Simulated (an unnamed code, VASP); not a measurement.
## BeS in two plane-wave programs

Wanted: the spread between two codes on one cell, functional and k mesh.

Method: plane waves, with VASP 6.6.1 beside it; single point at PBE, dielectric response at PBE and single point at LDA, in the unnamed code.

The database entry behind the starting cell differs from later determinations by our own check (0.1 to 0.3 % short, probably kX units), so it need not match the best structure at ambient conditions.

## 1. Set-up

Symmetry: F-43m, No. 216, cubic system. The conventional cell has a = 4.850 Å, b = 4.850 Å, c = 4.850 Å, α = 90.00°, β = 90.00°, γ = 90.00°. Nearest to S lie 4 Be at 2.10 Å. Nearest to Be lie 4 S at 2.10 Å. Farther neighbours and most contacts between anions are not listed.

## 2. The unnamed code: single point, PBE

The unnamed code runs on its default PAW (the set named soft_2) files.

A single point gives forces, pressure and levels at one fixed geometry, so differences don't come from the geometry; what else differs is listed under the comparison.

Input file input.yaml:

```yaml
crystal:
  lattice:
    - [0.0, 2.425, 2.425]
    - [2.425, 0.0, 2.425]
    - [2.425, 2.425, 0.0]
  atoms:
    - { symbol: S, position: [0.75, 0.75, 0.75] }
    - { symbol: Be, position: [0.0, 0.0, 0.0] }
hamiltonian:
  xc: pbe
  pseudopotentials: { kind: paw }
kpoints:
  mp_grid: { grid: [8, 8, 8] }
scf:
  occupations: { method: gaussian, width: 0.05 }
  n_extra_bands: 4
output:
  forces: true
  stress: true
  eigenvalues: true
```

Started as:

```bash
$ dft run input.yaml --threads 2 --pin off --max-ram 4608MiB --backend cpu --events-out ev --progress --plain --runs-dir out
```

Numbers of over 12 decimals in the logs are rounded to 6 here.

The log of the run:

```text
scf.n_extra_bands = 4 over 4 filled bands (N_el = 8.0): the run solves 8 bands
Engine: dft, x86_64-unknown-linux-gnu
Pseudopotentials: kind: paw
Pseudopotential: S, paw, valence charge 6, recommended cutoff 420 eV (normal), S.paw
Pseudopotential: Be, paw, valence charge 2, recommended cutoff 420 eV (normal), Be.paw
Functional definition: PBE
  parameter kappa = 0.804
  parameter beta = 0.066725
  exchange = pbe_x(kappa = kappa, mu = beta*pi^2/3)
  correlation = pbe_c(beta = beta)
Crystal: 2 atoms, lattice volume = 28.521 Å³
Basis set: ecut = 420 eV, 537 PW (Γ), exchange–correlation on 48×48×48 points (8 copies of the dense FFT grid, shifted against one another)
Bands: 8, of which v1, the nominal top of the filled ones, is band 4 counted from 1 (3 counted from 0)
Symmetry: 24 space group operations
Space group: F-43m (ITA 216), of the structure as read, at distance tolerance 3.1e-5 Å
k-points: 29 of 512 (time reversal used)
Non-local potential: S, projectors of the file, l = 0: 2, l = 1: 2, l = 2: 2
Non-local potential: Be, projectors of the file, l = 0: 2, l = 1: 2, l = 2: 1
PAW form: soft (Blöchl's): semilocal exchange-correlation on the pseudo side does not see the compensation charge
PAW one-centre angular grid: S, 110 points (default); XC on 64 Gauss nodes
PAW one-centre angular grid: Be, 110 points (default); XC on 64 Gauss nodes
Initial density: superposition of atomic densities (neutral atoms: chi_scale 0, normalization atom), corrected by the library's trained network
Initial wavefunctions: pseudopotential atomic-orbital guess
Functional: x = pbe(κ = 0.804, μ = 0.219515), c = pbe(β = 0.066725)
SCF iter   1: F=—  HF=-996.963647 eV  |F-HF|=—  |Δ(HF+E_count)|=         —  Δρ=7.59e-4  dr2=1.58e-4  ethr=1.77e-3  ⟨swp⟩=5.4  Hψ=1912  notcnv=0
preconditioner: auto → none  [insulator: Δε(μ)=3.109 eV  Ē_g=12.793 eV  σ=0.050 eV  W_gap=1.00  n_scr=0 (ndim 8)  ℏωp=19.7 eV  f_vac=0.000  D(μ)=0.00/eV (n_scr^D=0)  ε∞_Penn≈3.4]
SCF iter   2: F=—  HF=-996.963191 eV  |F-HF|=—  |Δ(HF+E_count)|=   4.56e-4  Δρ=4.91e-4  dr2=6.74e-5  ethr=1.98e-6  ⟨swp⟩=2.3  Hψ=579  notcnv=0
SCF iter   3: F=—  HF=-996.963223 eV  |F-HF|=—  |Δ(HF+E_count)|=   3.21e-5  Δρ=1.77e-4  dr2=3.87e-6  ethr=8.43e-7  ⟨swp⟩=2.3  Hψ=339  notcnv=0
SCF iter   4: F=—  HF=-996.963255 eV  |F-HF|=—  |Δ(HF+E_count)|=   3.22e-5  Δρ=5.71e-5  dr2=6.79e-7  ethr=4.84e-8  ⟨swp⟩=2.2  Hψ=343  notcnv=0
iter 5 did not close the SCF: its close was put off for the readings that it lacked (scf_convergence_deferred on its scf_iter line)
SCF iter   5: F=-996.963258 eV  HF=-996.963258 eV  |F-HF|=8.69e-9  |Δ(HF+E_count)|=   3.32e-6  Δρ=1.23e-5  dr2=4.95e-8  ethr=8.49e-9  ⟨swp⟩=2.5  Hψ=334  notcnv=0
SCF iter   6: F=-996.963258 eV  HF=-996.963258 eV  |F-HF|=4.75e-10  |Δ(HF+E_count)|=   1.05e-8  Δρ=1.58e-6  dr2=8.30e-10  ethr=6.19e-10  ⟨swp⟩=2.2  Hψ=833  notcnv=0
SCF 1 converged in 6 iterations: F = -996.963258 eV  dr2 = 8.30e-10
  greatest PAW one-centre occupation: 0.849 electrons in one spin orbital (limit 2), on the S atom at site 0 (counted from 0), in its partial waves of l = 0
SCF converged after 6 iterations
Free energy (F): -996.963258 eV
Harris-Foulkes:  -996.963258 eV  (|F-HF|=4.75e-10)
Internal energy: -996.963258 eV  (E = F + TS)
E sigma→0 (E₀):  -996.963258 eV
Fermi energy:    6.894773 eV
--- Per-component energies (eV) ---
  E_band       = 1.491695
  E_kinetic    = 128.356898
  E_local      = -115.654461  (includes V_loc(G=0)·N_el)
  E_nonlocal   = 32.787501
  E_hartree    = 35.636749
  E_xc         = -117.321537
  E_vxc        = -108.849545  (∫ρ·V_xc dr)
  E_paw        = -659.948018  (= ΣΔE_a)
  E_vpaw       = -6.422004  (= ΣTr[D̂ρ^β])
  E_aug_tail   = 0.000001  (compensation charges beyond the density's cutoff)
  E_ewald      = -300.820390
  E_smearing   = -0.000000  (= −TS)
  E_closure    = -0.000000  (closes the sum)
  Σ components = -996.963258   (vs F -996.963258, Δ=0.00e0)
--- Forces (eV/Å), atoms counted from 1 ---
  atom   1  S     -0.00000000     0.00000000     0.00000000
  atom   2  Be    -0.00000000     0.00000000     0.00000000
  max |Σ_I F_I| component: 4.26e-16 eV/Å
--- Stress (GPa, compression-positive) ---
        1.545132       0.000000      -0.000000
       -0.000000       1.545132       0.000000
       -0.000000       0.000000       1.545132
  P = ⅓ Tr σ = 1.5451 GPa (15.451 kbar)
--- Band table (eV; the first three rows and the last of 29) ---
  k-point 0: bands = ["-8.3517", "5.3399", "5.3399", "5.3399", "10.9915", "10.9915", "10.9915", "11.2274"]
  k-point 1: bands = ["-8.1744", "4.1395", "5.1407", "5.1407", "10.9352", "11.3465", "11.3465", "12.4973"]
  k-point 2: bands = ["-7.6860", "2.0362", "4.7433", "4.7433", "10.8840", "11.8887", "11.8887", "14.6045"]
  k-point 28: bands = ["-6.1443", "1.0867", "1.4734", "1.9954", "11.7994", "13.4014", "13.7695", "14.1605"]
```

It took 0.36 s on 2 threads of AMD EPYC 9R14 (Zen 4), shared host; peak memory 0.33 GiB; 0.57 s of CPU time.

Reading the cycles: dr2 is the Hartree energy of the density residual (eV), the measure of convergence; HF is the Harris–Foulkes estimate of the energy, which meets the free energy F at convergence.

The run ends at a pressure of 1.55 GPa.

## 3. VASP: single point, PBE

The same cell, functional, mesh and smearing now go to VASP, with its own data sets and cutoff.

Lines of VASP's logs that name or quote its potential files are left out.

Input file INCAR:

```
SYSTEM = BeS
PREC = Accurate
ENCUT = 400
EDIFF = 1E-07
NELM = 100
ISMEAR = 0
SIGMA = 0.05
LREAL = .FALSE.
ALGO = Normal
GGA = PE
NBANDS = 10
LORBIT = 11
LWAVE = .FALSE.
LCHARG = .FALSE.
KPAR = 4
```

Input file POSCAR:

```
BeS
1.0
    0.0000000000      2.4250000000      2.4250000000
    2.4250000000      0.0000000000      2.4250000000
    2.4250000000      2.4250000000      0.0000000000
S Be
1 1
Direct
    0.7500000000      0.7500000000      0.7500000000
    0.0000000000      0.0000000000      0.0000000000
```

Input file KPOINTS:

```
Automatic mesh
0
Gamma
8 8 8
0 0 0
```

PAW data sets: S and Be (PBE family, release 64).

Started as:

```bash
$ mpirun -np 4 vasp_std
```

The log of the run:

```text
[banner, memory and clock lines left out]
running    4 mpi-ranks, on    1 nodes
 distrk:  each k-point on    1 cores,    4 groups
 distr:  one band on    1 cores,    1 groups

 POSCAR found type information on POSCAR S Be
 POSCAR found :  2 types and       2 ions
 LDA part: xc-table for (Slater+PW92), standard interpolation
 POSCAR, INCAR and KPOINTS ok, starting setup
 FFT: planning ... GRIDC
 FFT: planning ... GRID_SOFT
 FFT: planning ... GRID
 WAVECAR not read
 entering main loop
       N       E                     dE             d eps       ncg     rms          rms(c)
DAV:   1     0.154743220722E+02    0.15474E+02   -0.34303E+03   580   0.560E+02
DAV:   2    -0.934256746819E+01   -0.24817E+02   -0.24378E+02   792   0.107E+02
DAV:   3    -0.101799692989E+02   -0.83740E+00   -0.83641E+00   766   0.210E+01
DAV:   4    -0.101844942553E+02   -0.45250E-02   -0.45241E-02   764   0.171E+00
DAV:   5    -0.101845242653E+02   -0.30010E-04   -0.30009E-04   702   0.115E-01    0.566E+00
DAV:   6    -0.100490744301E+02    0.13545E+00   -0.12320E-01   658   0.180E+00    0.386E+00
DAV:   7    -0.100081329788E+02    0.40941E-01   -0.12302E-01   686   0.197E+00    0.990E-01
DAV:   8    -0.100093109789E+02   -0.11780E-02   -0.66561E-03   756   0.443E-01    0.146E-01
DAV:   9    -0.100094092471E+02   -0.98268E-04   -0.50691E-04   724   0.149E-01    0.291E-02
DAV:  10    -0.100094459386E+02   -0.36691E-04   -0.73294E-05   716   0.499E-02    0.946E-03
DAV:  11    -0.100094511907E+02   -0.52520E-05   -0.16731E-05   682   0.226E-02    0.796E-03
DAV:  12    -0.100094514420E+02   -0.25138E-06   -0.42533E-07   700   0.478E-03    0.305E-03
DAV:  13    -0.100094516072E+02   -0.16516E-06   -0.15621E-07   634   0.212E-03    0.331E-03
DAV:  14    -0.100094515441E+02    0.63072E-07   -0.15020E-08   348   0.638E-04
   1 F= -.10009452E+02 E0= -.10009452E+02  d E =-.274311E-14
```

OUTCAR, selected parts (step 3):

```text
ion  position               nearest neighbor table
   1  0.750  0.750  0.750-   2 2.10   2 2.10   2 2.10   2 2.10
   2  0.000  0.000  0.000-   1 2.10   1 2.10   1 2.10   1 2.10

  LATTYP: Found a face centered cubic cell.
 ALAT       =     4.8500000000

 Subroutine GETGRP returns: Found 24 space group operations
 (whereof 24 operations were pure point group operations)

The static configuration has the point symmetry T_d .

 Found     29 irreducible k-points:

   k-points           NKPTS =     29   k-points in BZ     NKDIM =     29   number of bands    NBANDS=     10

   dimension x,y,z NGX =    24 NGY =   24 NGZ =   24
   dimension x,y,z NGXF=    48 NGYF=   48 NGZF=   48

   ENCUT  =  400.0 eV  29.40 Ry    5.42 a.u.   5.59  5.59  5.59*2*pi/ulx,y,z

   NELECT =       8.0000    total number of electrons

 k-points in reciprocal lattice and weights: Automatic mesh
   0.00000000  0.00000000  0.00000000       0.002
   0.12500000  0.00000000  0.00000000       0.016
   0.25000000  0.00000000  0.00000000       0.016
   0.37500000  0.00000000  0.00000000       0.016
   0.50000000  0.00000000  0.00000000       0.008
   0.12500000  0.12500000  0.00000000       0.012
   0.25000000  0.12500000  0.00000000       0.047
   0.37500000  0.12500000  0.00000000       0.047
   0.50000000  0.12500000  0.00000000       0.047
[...]
-0.37500000  0.50000000  0.12500000       0.023
  -0.25000000  0.50000000  0.25000000       0.012

 average (electrostatic) potential at core
       1 -86.1752       2 -34.4309

 E-fermi :   4.4250

 k-point     1 :       0.0000    0.0000    0.0000
  band No.  band energies     occupation
      1      -9.5177      2.00000
      2       4.1759      2.00000
      3       4.1759      2.00000
      4       4.1759      2.00000
      5       9.8451      0.00000
      6       9.8451      0.00000
      7       9.8451      0.00000
      8      10.0609      0.00000
      9      16.9894      0.00000
    ...

 k-point     2 :       0.1250    0.0000    0.0000
  band No.  band energies     occupation
      1      -9.3403      2.00000
      2       2.9746      2.00000
      3       3.9766      2.00000
      4       3.9766      2.00000
      5       9.7833      0.00000
      6      10.2016      0.00000
      7      10.2016      0.00000
      8      11.3393      0.00000
      9      16.3011      0.00000
    ...

 k-point     3 :       0.2500    0.0000    0.0000
  band No.  band energies     occupation
      1      -8.8516      2.00000
      2       0.8707      2.00000
      3       3.5791      2.00000
      4       3.5791      2.00000
      5       9.7322      0.00000
      6      10.7467      0.00000
      7      10.7467      0.00000
      8      13.4494      0.00000
      9      16.0637      0.00000
    ...

  Total        0.2790482      0.2790482      0.2790482      0.0000000      0.0000000      0.0000000
  in kB       15.6756138     15.6756138     15.6756138      0.0000000      0.0000000      0.0000000
  external PRESSURE =      15.6756138 kB  Pullay stress =       0.0000000 kB

  energy-cutoff  :      400.00
  volume of cell :       28.52
      direct lattice vectors                 reciprocal lattice vectors
     0.000000000  2.425000000  2.425000000    -0.206185567  0.206185567  0.206185567
     2.425000000  0.000000000  2.425000000     0.206185567 -0.206185567  0.206185567
     2.425000000  2.425000000  0.000000000     0.206185567  0.206185567 -0.206185567

 POSITION                                       TOTAL-FORCE (eV/Angst)
 -----------------------------------------------------------------------------------
      3.63750      3.63750      3.63750         0.000000      0.000000      0.000000
      0.00000      0.00000      0.00000        -0.000000     -0.000000     -0.000000
 -----------------------------------------------------------------------------------
    total drift:                               -0.000000     -0.000000     -0.000000

  FREE ENERGIE OF THE ION-ELECTRON SYSTEM (eV)
  ---------------------------------------------------
  free  energy   TOTEN  =       -10.0094515441 eV

  energy  without entropy=      -10.0094515441  energy(sigma->0) =      -10.00945154

 total charge
# of ion       s       p       d       tot
------------------------------------------
    1        1.305   2.531   0.000   3.836
    2        0.388   0.653   0.000   1.041
--------------------------------------------------
tot          1.694   3.184   0.000   4.878

[... 3 further parts left out ...]
```

The run ends at a pressure of 1.57 GPa.

## 4. Side by side

Known differences besides the PAW data sets themselves: the cutoff is 420 eV in the unnamed code and 400 eV in VASP; VASP leaves aspherical gradient terms in its spheres out (LASPH is not set), the unnamed code keeps them. Total energies have different zeros and are not compared.

Both answers:

```tsv
quantity	unnamed code	VASP	difference
pressure (GPa)	1.55	1.57	-0.02
gap on the k mesh (eV)	3.110	3.110	0.000
```

The unnamed code's pressure holds a Pulay correction of 0.01 GPa; VASP's holds none.

## 5. The unnamed code: dielectric response, PBE

The response to a field tests empty states and converges slowly with the mesh.

input.yaml, the sections that differ from step 2:

```yaml
kpoints:
  mp_grid: { grid: [12, 12, 12] }
scf:
  occupations: { method: fixed }
dielectric:
  method: response
# crystal, hamiltonian: as in step 2
# output: removed
```

Started as:

```bash
$ dft run input.yaml --threads 2 --pin off --max-ram 4608MiB --backend cpu --events-out ev --progress --plain --runs-dir out
```

The log of the run:

```text
[...]
Crystal: 2 atoms, lattice volume = 28.521 Å³
Basis set: ecut = 420 eV, 537 PW (Γ), exchange–correlation on 48×48×48 points (8 copies of the dense FFT grid, shifted against one another)
Bands: 8, of which v1, the nominal top of the filled ones, is band 4 counted from 1 (3 counted from 0)
Symmetry: 24 space group operations
k-points: 280 of 1728 (irreducible under 4 space group operations, time reversal used)
[...]
Born effective charges Z* (e; rows j = field, columns β = displacement):
    site 0:
        -1.60198    0.00000   -0.00000
        -0.00000   -1.60198    0.00000
         0.00000    0.00000   -1.60198
    site 1:
         1.60198   -0.00000    0.00000
         0.00000    1.60198   -0.00000
        -0.00000   -0.00000    1.60198
  Z* charge neutrality: 6.919e-7 e pre-enforcement
  k-mesh period / interband length: 41.2 Å / 1.83 Å = 22.48 at k = (0.0000, 0.0000, 0.0000), direct gap 5.652 eV — 14 or more, which is no proof of convergence
[key lines of the parts left out:]
SCF converged after 8 iterations
Free energy (F): -996.963457 eV
Fermi energy:    5.339707 eV
```

Elapsed: 5.5 s, on 2 threads; peak memory 0.48 GiB; 11 s of CPU time.

## 6. VASP: dielectric response, PBE

The same cell, functional and mesh now go to VASP, with its own data sets and cutoff.

Input file INCAR:

```
SYSTEM = BeS
PREC = Accurate
ENCUT = 400
EDIFF = 1E-08
NELM = 100
ISMEAR = 0
SIGMA = 0.01
LREAL = .FALSE.
ALGO = Normal
GGA = PE
NBANDS = 10
LWAVE = .FALSE.
LCHARG = .FALSE.
KPAR = 4
LEPSILON = .TRUE.
```

POSCAR is that of step 3.

Input file KPOINTS:

```
Automatic mesh
0
Gamma
12 12 12
0 0 0
```

Started as:

```bash
$ mpirun -np 4 vasp_std
```

The log of the run:

```text
[... set-up lines as in an earlier step ...]
 entering main loop
       N       E                     dE             d eps       ncg     rms          rms(c)
DAV:   1     0.158224987322E+02    0.15822E+02   -0.33816E+03  1472   0.555E+02
DAV:   2    -0.929591893485E+01   -0.25118E+02   -0.24249E+02  1912   0.108E+02
DAV:   3    -0.101799450879E+02   -0.88403E+00   -0.88288E+00  1922   0.213E+01
DAV:   4    -0.101846390215E+02   -0.46939E-02   -0.46931E-02  1826   0.173E+00
[...]
DAV:  14    -0.100096483765E+02    0.62166E-07   -0.14703E-08  1262   0.627E-04    0.833E-04
DAV:  15    -0.100096483665E+02    0.10040E-07   -0.21676E-09   876   0.286E-04    0.231E-04
DAV:  16    -0.100096483631E+02    0.34546E-08   -0.31672E-10   846   0.123E-04
   1 F= -.10009648E+02 E0= -.10009648E+02  d E =-.263278E-15
 Linear response reoptimize wavefunctions to high precision
DAV:   1    -0.100096483645E+02   -0.14105E-08   -0.32804E-11   982   0.498E-05
DAV:   2    -0.100096483645E+02    0.30127E-11   -0.25386E-12   834   0.154E-05
 Linear response G [H, r] |phi>, progress :
  Direction:   1
[...]
RMM:  12    -0.371756493872E+00   -0.80361E-07   -0.46072E-08  5242   0.364E-05    0.243E-05
RMM:  13    -0.371756403507E+00    0.90364E-07   -0.77179E-08  3546   0.380E-05    0.454E-06
 change of polarisation eV/A/(eV/A) component  2 :     0.099     0.674     0.084
 dielectric tensor                  component  2 :     0.626     5.277     0.536
 Linear response to external field, progress :
  Direction:   3
       N       E                     dE             d eps       ncg     rms          rms(c)
RMM:   1    -0.369291100815E+00   -0.36929E+00   -0.13298E+00 13005   0.272E+00
RMM:   2    -0.375062771383E+00   -0.57717E-02   -0.48020E-03  9299   0.470E-01    0.138E+00
RMM:   3    -0.347951339256E+00    0.27111E-01   -0.24047E-02  9205   0.781E-01    0.734E-01
RMM:   4    -0.359752004324E+00   -0.11801E-01   -0.12748E-02  9436   0.602E-01    0.217E-01
[...]
RMM:  11    -0.371756407813E+00    0.14587E-05   -0.10813E-08  9455   0.105E-04    0.237E-05
RMM:  12    -0.371756488760E+00   -0.80948E-07   -0.13389E-08  5241   0.375E-05    0.242E-05
RMM:  13    -0.371756398891E+00    0.89870E-07   -0.73420E-08  3526   0.391E-05    0.450E-06
 change of polarisation eV/A/(eV/A) component  3 :     0.083     0.132     0.674
 dielectric tensor                  component  3 :     0.529     0.836     5.277
 Born effective charges drift removed
```

Parts of OUTCAR (step 6):

```text
  Total        0.2786739      0.2786739      0.2786739      0.0000000      0.0000000      0.0000000
  in kB       15.6545882     15.6545882     15.6545882      0.0000000      0.0000000      0.0000000
  external PRESSURE =      15.6545882 kB  Pullay stress =       0.0000000 kB

 MACROSCOPIC STATIC DIELECTRIC TENSOR (including local field effects in DFT)
 ------------------------------------------------------
           5.277240    -0.000000     0.000000
          -0.000000     5.277240     0.000000
          -0.000000     0.000000     5.277240
 ------------------------------------------------------

[... 2 parts as in an earlier step ...]

[... 1 further part left out ...]
```

(Continued in part 2 of 2.)

[Lines on the potential files, build, host, timing and source positions are cut from VASP's logs without a mark.]

[Logs are printed without paths, hosts, clocks, repeated set-up lines and the standing remarks that a program may print on its own settings, such as how far it seeks lower states.]

[Hosts, paths, dates, database ids (printed as entryN), source tags and the programs' standing remarks are cut or masked in the printed files.]
